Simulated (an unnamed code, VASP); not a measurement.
## CdCl2 in two plane-wave programs

Aim: how closely do two programs agree when they are given the same cell, functional and k mesh? The cell comes out of the VASP series on this material, whose earlier steps may have relaxed, scaled or displaced it; both programs get it as it stands.

Main program and level: unnamed code; plane waves, with VASP 6.6.1 beside it; band structure at LDA, single point at LDA and band structure at LDA, spin-orbit coupling.

### Step 1. Starting point

It takes space group P-1 (No. 2, triclinic). Conventional cell: a = 3.858 Å, b = 3.858 Å, c = 6.217 Å, α = 83.27°, β = 84.05°, γ = 60.22°. Cd has 6 Cl at 2.62 Å nearest. Nearest to Cl lie 3 Cd at 2.62 Å. Farther neighbours and most contacts between anions are not listed.

Structure file:

```cif
data_structure
_symmetry_space_group_name_H-M 'P-1'
_symmetry_Int_Tables_number 2
_cell_length_a 3.8576
_cell_length_b 3.8579
_cell_length_c 6.2169
_cell_angle_alpha 83.265
_cell_angle_beta 84.048
_cell_angle_gamma 60.219
_cell_volume 79.64
loop_
_atom_site_label
_atom_site_type_symbol
_atom_site_symmetry_multiplicity
_atom_site_Wyckoff_symbol
_atom_site_fract_x
_atom_site_fract_y
_atom_site_fract_z
_atom_site_occupancy
Cd1 Cd 1 e 0.50000 0.50000 0.00000 1
Cl1 Cl 2 i 0.81198 0.80195 0.22412 1
```

### Step 2. VASP: band structure, LDA

Levels along a path test the potential and the projectors away from the mesh points.

Lines of VASP's logs that name or quote its potential files are left out.

The input, INCAR:

```
SYSTEM = CdCl2
PREC = Accurate
ENCUT = 400
EDIFF = 1E-06
NELM = 100
ISMEAR = 0
SIGMA = 0.02
LREAL = .FALSE.
ALGO = Normal
GGA = CA
NBANDS = 26
LORBIT = 11
LWAVE = .FALSE.
LCHARG = .FALSE.
KPAR = 4
ISIF = 2
```

The input, POSCAR:

```
CdCl2
1.0
    3.8576180000      0.0000000000      0.0000000000
    1.9161800000      3.3483750000      0.0000000000
    0.6446740000      0.4710960000      6.1654530000
Cd Cl
1 2
Direct
    0.5000000000      0.5000000000      0.0000000000
    0.8119801272      0.8019492621      0.2241240807
    0.1880198728      0.1980507379      0.7758759193
```

The input, KPOINTS:

```
Automatic mesh
0
Gamma
12 12 6
0 0 0
```

The input, KPOINTS_OPT:

```
Line mode
24
Line-mode
Reciprocal
  0.00000000   0.00000000   0.50000000 X
  0.00000000   0.00000000   0.00000000 GAMMA

  0.00000000   0.00000000   0.00000000 GAMMA
  0.50000000   0.00000000   0.00000000 Y

  0.50000000   0.00000000   0.50000000 L
  0.00000000   0.00000000   0.00000000 GAMMA

  0.00000000   0.00000000   0.00000000 GAMMA
  0.00000000   0.50000000   0.00000000 Z

  0.00000000   0.50000000   0.50000000 N
  0.00000000   0.00000000   0.00000000 GAMMA

  0.00000000   0.00000000   0.00000000 GAMMA
  0.50000000   0.50000000   0.00000000 M

  0.50000000   0.50000000   0.50000000 R
  0.00000000   0.00000000   0.00000000 GAMMA
```

Potentials, in the order of the species: Cd and Cl (LDA family, release 64).

On the command line:

```bash
$ mpirun -np 4 vasp_std
```

Numbers of over 12 decimals in the logs are rounded to 6 here.

Log:

```text
[banner, memory and clock lines left out]
running    4 mpi-ranks, on    1 nodes
 distrk:  each k-point on    1 cores,    4 groups
 distr:  one band on    1 cores,    1 groups

 POSCAR found type information on POSCAR CdCl
 POSCAR found :  2 types and       3 ions
 LDA part: xc-table for (Slater(with rela. corr.)+CA(PZ))
 , standard interpolation
 POSCAR, INCAR and KPOINTS ok, starting setup
 FFT: planning ... GRIDC
 FFT: planning ... GRID_SOFT
 FFT: planning ... GRID
 WAVECAR not read
 entering main loop
       N       E                     dE             d eps       ncg     rms          rms(c)
DAV:   1     0.155471130204E+03    0.15547E+03   -0.10489E+04 22736   0.729E+02
DAV:   2    -0.815780024943E+00   -0.15629E+03   -0.14899E+03 27416   0.214E+02
DAV:   3    -0.971177965556E+01   -0.88960E+01   -0.88552E+01 27960   0.525E+01
DAV:   4    -0.978991475471E+01   -0.78135E-01   -0.78112E-01 28032   0.501E+00
DAV:   5    -0.979109365975E+01   -0.11789E-02   -0.11788E-02 28466   0.610E-01    0.861E+00
DAV:   6    -0.925353075613E+01    0.53756E+00   -0.64625E-01 26946   0.986E+00    0.697E+00
DAV:   7    -0.920084173823E+01    0.52689E-01   -0.21956E-01 27794   0.292E+00    0.308E+00
DAV:   8    -0.919435763753E+01    0.64841E-02   -0.49230E-02 27504   0.197E+00    0.525E-01
DAV:   9    -0.919378222096E+01    0.57542E-03   -0.44107E-03 28056   0.767E-01    0.215E-01
DAV:  10    -0.919373822026E+01    0.44001E-04   -0.37064E-04 27292   0.128E-01    0.424E-02
DAV:  11    -0.919373403804E+01    0.41822E-05   -0.11175E-04 27776   0.987E-02    0.292E-02
DAV:  12    -0.919373438083E+01   -0.34279E-06   -0.13122E-05 26908   0.243E-02    0.798E-03
DAV:  13    -0.919373457845E+01   -0.19762E-06   -0.16806E-06 26020   0.119E-02
   1 F= -.91937346E+01 E0= -.91937346E+01  d E =-.218067E-32
 Start KPOINTS_OPT (optional k-point list driver)
k-point batch [1-168\168]
       N       E                     dE             ncg
DAV:   1     0.133111386197E+05   -0.54830E+05     8792
DAV:   2    -0.131130992188E+05   -0.26424E+05    10492
DAV:   3    -0.146341173150E+05   -0.15210E+04    10540
DAV:   4    -0.146477592370E+05   -0.13642E+02    10844
DAV:   5    -0.146479636935E+05   -0.20446E+00    10794
DAV:   6    -0.146479678563E+05   -0.41627E-02    10794
DAV:   7    -0.146479679533E+05   -0.96998E-04    10726
DAV:   8    -0.146479679553E+05   -0.20400E-05     8208
DAV:   9    -0.146479679556E+05   -0.31486E-06     6874
```

From OUTCAR (step 2):

```text
ion  position               nearest neighbor table
   1  0.500  0.500  0.000-   2 2.62   3 2.62   3 2.62   2 2.62   2 2.62   3 2.62
   2  0.812  0.802  0.224-   1 2.62   1 2.62   1 2.62
   3  0.188  0.198  0.776-   1 2.62   1 2.62   1 2.62

  LATTYP: Found a triclinic cell.
 ALAT       =     3.8578959205
 B/A-ratio  =     2.4168050956
 C/A-ratio  =     4.4220188651
 COS(alpha) =     0.0009748485
 COS(beta)  =     0.6500702046
 COS(gamma) =     0.7493429965

 Subroutine GETGRP returns: Found  2 space group operations
 (whereof  2 operations were pure point group operations)

The static configuration has the point symmetry S_2 .

 Found    436 irreducible k-points:

   k-points           NKPTS =    436   k-points in BZ     NKDIM =    436   number of bands    NBANDS=     26

   dimension x,y,z NGX =    28 NGY =   28 NGZ =   42
   dimension x,y,z NGXF=    56 NGYF=   56 NGZF=   84

   ENCUT  =  400.0 eV  29.40 Ry    5.42 a.u.   6.29  6.29 10.14*2*pi/ulx,y,z

   NELECT =      26.0000    total number of electrons

 k-points in reciprocal lattice and weights: Automatic mesh
   0.00000000  0.00000000  0.00000000       0.001
   0.08333333  0.00000000 -0.00000000       0.002
   0.16666667  0.00000000 -0.00000000       0.002
   0.25000000 -0.00000000 -0.00000000       0.002
   0.33333333  0.00000000 -0.00000000       0.002
   0.41666667 -0.00000000 -0.00000000       0.002
   0.50000000 -0.00000000 -0.00000000       0.001
   0.00000000  0.08333333  0.00000000       0.002
   0.08333333  0.08333333 -0.00000000       0.002
[...]
0.41666667  0.50000000  0.50000000       0.002
   0.50000000  0.50000000  0.50000000       0.001

 average (electrostatic) potential at core
       1 -41.0166       2 -98.4858       3 -98.4858

 E-fermi :  -0.8490

 k-point     1 :       0.0000    0.0000    0.0000
  band No.  band energies     occupation
    ...
      9      -1.7172      2.00000
     10      -1.6746      2.00000
     11      -1.2704      2.00000
     12      -1.1450      2.00000
     13      -1.0785      2.00000
     14       2.3892      0.00000
     15       4.9351      0.00000
     16       7.9030      0.00000
     17       7.9984      0.00000
     18       8.8266      0.00000
    ...

 k-point     2 :       0.0833    0.0000   -0.0000
  band No.  band energies     occupation
    ...
      9      -1.9168      2.00000
     10      -1.7686      2.00000
     11      -1.3178      2.00000
     12      -1.2195      2.00000
     13      -1.0914      2.00000
     14       2.6445      0.00000
     15       5.1872      0.00000
     16       7.4424      0.00000
     17       8.0854      0.00000
     18       9.1133      0.00000
    ...

 k-point     3 :       0.1667    0.0000   -0.0000
  band No.  band energies     occupation
    ...
      9      -2.3958      2.00000
     10      -1.9475      2.00000
     11      -1.6716      2.00000
     12      -1.2278      2.00000
     13      -1.0897      2.00000
     14       3.2286      0.00000
     15       5.7566      0.00000
     16       6.8382      0.00000
     17       8.3732      0.00000
     18       9.2417      0.00000
    ...

  Total       -1.0935312     -1.1278649     -0.5418551      0.0257521     -0.0007616      0.0005123
  in kB      -22.0000399    -22.6907774    -10.9012280      0.5180902     -0.0153213      0.0103064
  external PRESSURE =     -18.5306818 kB  Pullay stress =       0.0000000 kB

  energy-cutoff  :      400.00
  volume of cell :       79.64
      direct lattice vectors                 reciprocal lattice vectors
     3.857618000  0.000000000  0.000000000     0.259227326 -0.148348443 -0.015770254
     1.916180000  3.348375000  0.000000000     0.000000000  0.298652331 -0.022819721
     0.644674000  0.471096000  6.165453000     0.000000000  0.000000000  0.162194084

 POSITION                                       TOTAL-FORCE (eV/Angst)
 -----------------------------------------------------------------------------------
      2.88690      1.67419      0.00000        -0.000000     -0.000000      0.000000
      4.81348      2.79081      1.38183        -0.002151      0.002321     -0.001742
      1.60500      1.02866      4.78363         0.002151     -0.002321      0.001742
 -----------------------------------------------------------------------------------
    total drift:                                0.000000      0.000000      0.000000

  FREE ENERGIE OF THE ION-ELECTRON SYSTEM (eV)
  ---------------------------------------------------
  free  energy   TOTEN  =        -9.1937345785 eV

  energy  without entropy=       -9.1937345785  energy(sigma->0) =       -9.19373458

 total charge
# of ion       s       p       d       tot
------------------------------------------
    1        0.349   0.258   9.606  10.213
    2        1.599   3.477   0.000   5.077
    3        1.599   3.477   0.000   5.077
--------------------------------------------------
tot          3.548   7.213   9.606  20.367

[... 3 further parts left out ...]
```

The run ends at a pressure of -1.85 GPa, with forces up to 0.0036 eV/Å.

### Step 3. The unnamed code: band structure, LDA

The unnamed code runs on its default PAW (the set named soft_2) files.

The same cell, functional (in two slightly different forms), mesh and smearing now go to the unnamed code, which takes its cutoff from its data sets.

The input, input.yaml:

```yaml
crystal:
  lattice:
    - [3.857618, 0.0, 0.0]
    - [1.91618, 3.348375, 0.0]
    - [0.644674, 0.471096, 6.165453]
  atoms:
    - { symbol: Cd, position: [0.5, 0.5, 0.0] }
    - { symbol: Cl, position: [0.8119801272, 0.8019492621, 0.2241240807] }
    - { symbol: Cl, position: [0.1880198728, 0.1980507379, 0.7758759193] }
hamiltonian:
  xc: lda
  pseudopotentials: { kind: paw }
kpoints:
  mp_grid: { grid: [12, 12, 6] }
  band_path:
    path:
      - [0.0, 0.0, 0.5]
      - [0.0, 0.0, 0.3913]
      - [0.0, 0.0, 0.26087]
      - [0.0, 0.0, 0.13043]
      - [0.0, 0.0, 0.0]
      - [0.08696, 0.0, 0.0]
      - [0.21739, 0.0, 0.0]
      - [0.34783, 0.0, 0.0]
      - [0.47826, 0.0, 0.0]
      - [0.43478, 0.0, 0.43478]
      - [0.30435, 0.0, 0.30435]
      - [0.17391, 0.0, 0.17391]
      - [0.04348, 0.0, 0.04348]
      - [0.0, 0.04348, 0.0]
      - [0.0, 0.17391, 0.0]
      - [0.0, 0.30435, 0.0]
      - [0.0, 0.43478, 0.0]
      - [0.0, 0.47826, 0.47826]
      - [0.0, 0.34783, 0.34783]
      - [0.0, 0.21739, 0.21739]
      - [0.0, 0.08696, 0.08696]
      - [0.0, 0.0, 0.0]
      - [0.13043, 0.13043, 0.0]
      - [0.26087, 0.26087, 0.0]
      - [0.3913, 0.3913, 0.0]
      - [0.5, 0.5, 0.0]
      - [0.3913, 0.3913, 0.3913]
      - [0.26087, 0.26087, 0.26087]
      - [0.13043, 0.13043, 0.13043]
      - [0.0, 0.0, 0.0]
    npoints: 1
scf:
  occupations: { method: gaussian, width: 0.02 }
  n_extra_bands: 7
output:
  forces: true
  stress: true
  eigenvalues: true
  write_density: true
  write_potential: true
  elf: true
  volumetric_format: npy
```

On the command line:

```bash
$ dft run input.yaml --threads 2 --pin off --max-ram 4608MiB --backend cpu --events-out ev --progress --plain --runs-dir out
```

Log:

```text
scf.n_extra_bands = 7 over 17 filled bands (N_el = 34.0): the run solves 24 bands
Engine: dft, aarch64-unknown-linux-gnu
Pseudopotentials: kind: paw
Pseudopotential: Cd, paw, valence charge 20, recommended cutoff 420 eV (normal), Cd.paw
Pseudopotential: Cl, paw, valence charge 7, recommended cutoff 420 eV (normal), Cl.paw
Functional definition: SPW92
  exchange = slater_x
  correlation = pw_c
Crystal: 3 atoms, lattice volume = 79.638 Å³
Basis set: ecut = 420 eV, 1573 PW (Γ)
Bands: 24, of which v1, the nominal top of the filled ones, is band 17 counted from 1 (16 counted from 0)
Symmetry: 2 space group operations
Space group: P-1 (ITA 2), of the structure as read, at distance tolerance 4.3e-5 Å
k-points: 436 of 864
Non-local potential: Cd, projectors of the file, l = 0: 3, l = 1: 2, l = 2: 2, l = 3: 1
Non-local potential: Cl, projectors of the file, l = 0: 2, l = 1: 2, l = 2: 2
PAW form: soft (Blöchl's): semilocal exchange-correlation on the pseudo side does not see the compensation charge
PAW frozen core: Cd, regenerated for the run's functional, and the local potential with it (the file was generated under x = pbe(κ = 0.804, μ = 0.219515), c = pbe(β = 0.066725))
PAW frozen core: Cl, regenerated for the run's functional, and the local potential with it (the file was generated under x = pbe(κ = 0.804, μ = 0.219515), c = pbe(β = 0.066725))
PAW one-centre angular grid: Cd, 590 points (default); XC on 64 Gauss nodes
PAW one-centre angular grid: Cl, 110 points (default); XC on 64 Gauss nodes
Initial density: superposition of atomic densities (neutral atoms: chi_scale 0, normalization atom), corrected by the library's trained network
Initial wavefunctions: pseudopotential atomic-orbital guess
Functional: x = slater, c = lda
SCF iter   1: F=—  HF=-10209.167436 eV  |F-HF|=—  |Δ(HF+E_count)|=         —  Δρ=8.25e-3  dr2=4.89e-2  ethr=1.77e-3  ⟨swp⟩=6.2  Hψ=49313  notcnv=0  defer=6
preconditioner: auto → Resta (q_TF=auto, 2.367 Å⁻¹)  ε∞=3.4  [insulator: Δε(μ)=3.298 eV  Ē_g=13.747 eV  σ=0.020 eV  W_gap=1.00  n_scr=22 (ndim 8)  ℏωp=21.2 eV  f_vac=0.202  D(μ)=0.00/eV (n_scr^D=0)  ε∞_Penn≈3.4]
SCF iter   2: F=—  HF=-10209.153004 eV  |F-HF|=—  |Δ(HF+E_count)|=   1.44e-2  Δρ=3.46e-3  dr2=7.87e-3  ethr=1.44e-4  ⟨swp⟩=3.0  Hψ=21096  notcnv=0  defer=702
SCF iter   3: F=—  HF=-10209.150760 eV  |F-HF|=—  |Δ(HF+E_count)|=   2.24e-3  Δρ=9.09e-4  dr2=4.39e-4  ethr=2.31e-5  ⟨swp⟩=2.6  Hψ=15969  notcnv=0  defer=703
SCF iter   4: F=—  HF=-10209.150701 eV  |F-HF|=—  |Δ(HF+E_count)|=   5.96e-5  Δρ=2.23e-4  dr2=4.37e-5  ethr=1.29e-6  ⟨swp⟩=2.8  Hψ=16355  notcnv=0  defer=703
SCF iter   5: F=—  HF=-10209.150684 eV  |F-HF|=—  |Δ(HF+E_count)|=   1.60e-5  Δρ=6.14e-5  dr2=3.77e-6  ethr=1.29e-7  ⟨swp⟩=2.5  Hψ=16705  notcnv=0  defer=703
SCF iter   6: F=—  HF=-10209.150687 eV  |F-HF|=—  |Δ(HF+E_count)|=   2.63e-6  Δρ=9.56e-6  dr2=1.60e-7  ethr=1.11e-8  ⟨swp⟩=2.0  Hψ=12348  notcnv=0  defer=703
SCF iter   7: F=-10209.150687 eV  HF=-10209.150687 eV  |F-HF|=3.51e-10  |Δ(HF+E_count)|=   7.89e-8  Δρ=2.94e-6  dr2=8.72e-9  ethr=2.94e-10  ⟨swp⟩=12.9  Hψ=63847  notcnv=0
SCF 1 converged in 7 iterations: F = -10209.150687 eV  dr2 = 8.72e-9
  greatest PAW one-centre occupation: 1.000 electrons in one spin orbital (limit 2), on the Cd atom at site 0 (counted from 0), in its partial waves of l = 0
NSCF: frozen V_eff on 30 k-points
SCF converged after 7 iterations
Free energy (F): -10209.150687 eV
Harris-Foulkes:  -10209.150687 eV  (|F-HF|=3.51e-10)
Internal energy: -10209.150687 eV  (E = F + TS)
E sigma→0 (E₀):  -10209.150687 eV
Fermi energy:    4.551752 eV
--- Per-component energies (eV) ---
  E_band       = -600.259858
  E_kinetic    = 825.946137
  E_local      = -5412.048746  (includes V_loc(G=0)·N_el)
  E_nonlocal   = 103.242458
  E_hartree    = 2442.518369
  E_xc         = -385.719189
  E_vxc        = -462.159575  (∫ρ·V_xc dr)
  E_paw        = -5199.404156  (= ΣΔE_a)
  E_vpaw       = -540.276746  (= ΣTr[D̂ρ^β])
  E_aug_tail   = 0.000210  (compensation charges beyond the density's cutoff)
  E_ewald      = -2584.833323
  E_core_change = 1.147552  (= ΣΔE_core)
  E_smearing   = -0.000000  (= −TS)
  E_closure    = -0.000000  (closes the sum)
  Σ components = -10209.150687   (vs F -10209.150687, Δ=0.00e0)
--- Forces (eV/Å), atoms counted from 1 ---
  atom   1  Cd     0.00000000     0.00000000     0.00000000
  atom   2  Cl    -0.00243822     0.00201561    -0.05622348
  atom   3  Cl     0.00243822    -0.00201561     0.05622348
  max |Σ_I F_I| component: 0.00e0 eV/Å
--- Stress (GPa, compression-positive) ---
       -2.300840       0.051417      -0.001974
        0.051417      -2.368062      -0.003626
       -0.001974      -0.003626      -1.077914
  P = ⅓ Tr σ = -1.9156 GPa (-19.156 kbar)
--- Band table (eV; the first three rows and the last of 436) ---
  k-point 0: bands = [... 13 lower, 2.1866, 2.5913, 2.7272, 2.7936, 6.2436, 8.7862, 11.7055, 11.8005, ... 3 higher]
  k-point 1: bands = [... 13 lower, 2.1623, 2.3972, 2.7541, 2.7889, 6.4555, 8.7700, 11.7052, 11.7699, ... 3 higher]
  k-point 2: bands = [... 13 lower, 2.1189, 2.1620, 2.7786, 2.8019, 6.8836, 8.7067, 11.7066, 11.7256, ... 3 higher]
  k-point 435: bands = [... 13 lower, 1.2507, 1.7519, 2.4624, 2.6840, 7.5664, 9.8579, 11.7564, 12.5808, ... 3 higher]
```

Wall time 26 s (2 threads of Arm Neoverse V1, shared host); peak memory 0.78 GiB; 52 s of CPU time.

In the SCF lines HF is the Harris–Foulkes energy and dr2 the Hartree energy of the density residual, in eV; the loop may stop once dr2 is under the threshold and the program's other checks hold. Hψ counts applications of the Hamiltonian.

### Step 4. Differences

Known differences besides the PAW data sets themselves: the two LDA forms differ slightly; the data sets hold 34 valence electrons in the unnamed code (default PAW (the set named soft_2) files) and 26 in VASP; the cutoff is 420 eV in the unnamed code and 400 eV in VASP; the unnamed code makes its cores anew for this functional, VASP keeps those of its LDA data sets. Total energies have different zeros and are not compared.

The two programs side by side:

| quantity | unnamed code | VASP | difference |
| --- | --- | --- | --- |
| pressure (GPa) | -1.92 | -1.85 | -0.06 |
| gap over the path points (eV) | 3.409 | 3.428 | -0.018 |

Levels at points of the path, from each program's valence-band top (eV; 4 filled, then empty):

| k (reciprocal lattice) | unnamed code | VASP |
| --- | --- | --- |
| 0.000 0.000 0.500 | -0.73 -0.67 -0.06 -0.01 4.28 5.82 8.87 | -0.72 -0.66 -0.06 -0.01 4.30 5.83 8.94 |
| 0.000 0.000 0.391 | -0.73 -0.67 -0.06 -0.02 4.17 5.84 8.87 | -0.71 -0.66 -0.06 -0.02 4.19 5.86 8.94 |
| 0.000 0.000 0.261 | -0.68 -0.66 -0.05 -0.05 3.86 5.91 8.87 | -0.67 -0.65 -0.05 -0.05 3.88 5.92 8.94 |
| 0.000 0.000 0.130 | -0.66 -0.37 -0.09 -0.04 3.54 5.94 8.87 | -0.65 -0.36 -0.09 -0.04 3.56 5.96 8.94 |
| 0.000 0.000 0.000 | -0.65 -0.24 -0.11 -0.04 3.41 5.95 8.87 | -0.64 -0.23 -0.11 -0.04 3.43 5.97 8.94 |
| 0.087 0.000 0.000 | -0.75 -0.29 -0.19 -0.06 3.69 6.22 8.40 | -0.74 -0.29 -0.18 -0.05 3.70 6.25 8.45 |
| 0.217 0.000 0.000 | -1.06 -0.91 -0.19 -0.05 4.61 6.94 7.87 | -1.05 -0.90 -0.19 -0.05 4.63 6.96 7.90 |
| 0.348 0.000 0.000 | -1.44 -1.38 -0.23 -0.04 4.96 6.91 8.90 | -1.43 -1.37 -0.22 -0.04 4.99 6.94 8.94 |
| 0.478 0.000 0.000 | -1.62 -1.46 -0.28 -0.04 4.84 6.98 9.01 | -1.62 -1.46 -0.28 -0.04 4.87 7.02 9.05 |
| 0.435 0.000 0.435 | -1.56 -1.10 -0.15 -0.05 4.66 6.64 9.24 | -1.55 -1.10 -0.15 -0.05 4.68 6.67 9.32 |

At this near-relaxed geometry the largest component of a force difference is 54 meV/Å. Among the levels compared (up to four filled and three empty ones at each point), filled levels agree within 11 meV and empty ones within 71 meV.

### Step 5. What moves the difference

The difference is large enough to ask for its cause, so further runs change the set-up of one program at a time, as the table lists.

| run | r.m.s. force difference (meV/Å) |
| --- | --- |
| as above | 26 |
| cores kept as stored, as VASP does, whose cores stay as stored | 24 |
| unnamed code's larger PAW set (cutoff 900 eV) | 25 |

Wall times of the further runs, in the table's order: the unnamed code 22 s and the unnamed code 89 s, on 2 threads of Arm Neoverse V1, shared host.

### Step 6. The unnamed code: single point, LDA

With cell and atoms fixed, the geometry can't cause a difference; cores, projectors, grids and the points listed under the comparison can.

The cell comes out of the VASP series on this material, whose earlier steps may have relaxed, scaled or displaced it; both programs get it as it stands.

input.yaml, the sections that differ from step 3:

```yaml
kpoints:
  mp_grid: { grid: [8, 8, 6] }
scf:
  occupations: { method: gaussian, width: 0.02 }
  n_extra_bands: 4
output:
  forces: true
  stress: true
  eigenvalues: true
# crystal, hamiltonian: as in step 3
```

Log:

```text
[...]
Crystal: 3 atoms, lattice volume = 79.638 Å³
Basis set: ecut = 420 eV, 1573 PW (Γ)
Bands: 21, of which v1, the nominal top of the filled ones, is band 17 counted from 1 (16 counted from 0)
Symmetry: 2 space group operations
[...]
k-points: 196 of 384
[...]
--- Band table (eV; the first three rows and the last of 196) ---
  k-point 0: bands = [... 13 lower, 2.1866, 2.5913, 2.7272, 2.7936, 6.2436, 8.7862, 11.7056, 11.8005]
  k-point 1: bands = [... 13 lower, 2.1623, 2.3972, 2.7541, 2.7889, 6.4555, 8.7700, 11.7052, 11.7700]
  k-point 2: bands = [... 13 lower, 2.1189, 2.1621, 2.7786, 2.8019, 6.8837, 8.7067, 11.7066, 11.7257]
  k-point 195: bands = [... 13 lower, 1.2507, 1.7519, 2.4624, 2.6841, 7.5664, 9.8579, 11.7564, 12.5808]
[key lines of the parts left out:]
SCF converged after 7 iterations
Free energy (F): -10209.150683 eV
Fermi energy:    4.549250 eV
P = ⅓ Tr σ = -1.9156 GPa (-19.156 kbar)
```

It took 7.5 s on 2 threads; peak memory 0.5 GiB.

The run ends at a pressure of -1.92 GPa, with forces up to 0.056 eV/Å.

(Continued in part 2 of 2.)

[Lines on the potential files, build, host, timing and source positions are cut from VASP's logs without a mark.]

[Logs are printed without paths, hosts, clocks, repeated set-up lines and the standing remarks that a program may print on its own settings, such as how far it seeks lower states.]

[Hosts, paths, dates, database ids (printed as entryN), source tags and the programs' standing remarks are cut or masked in the printed files.]
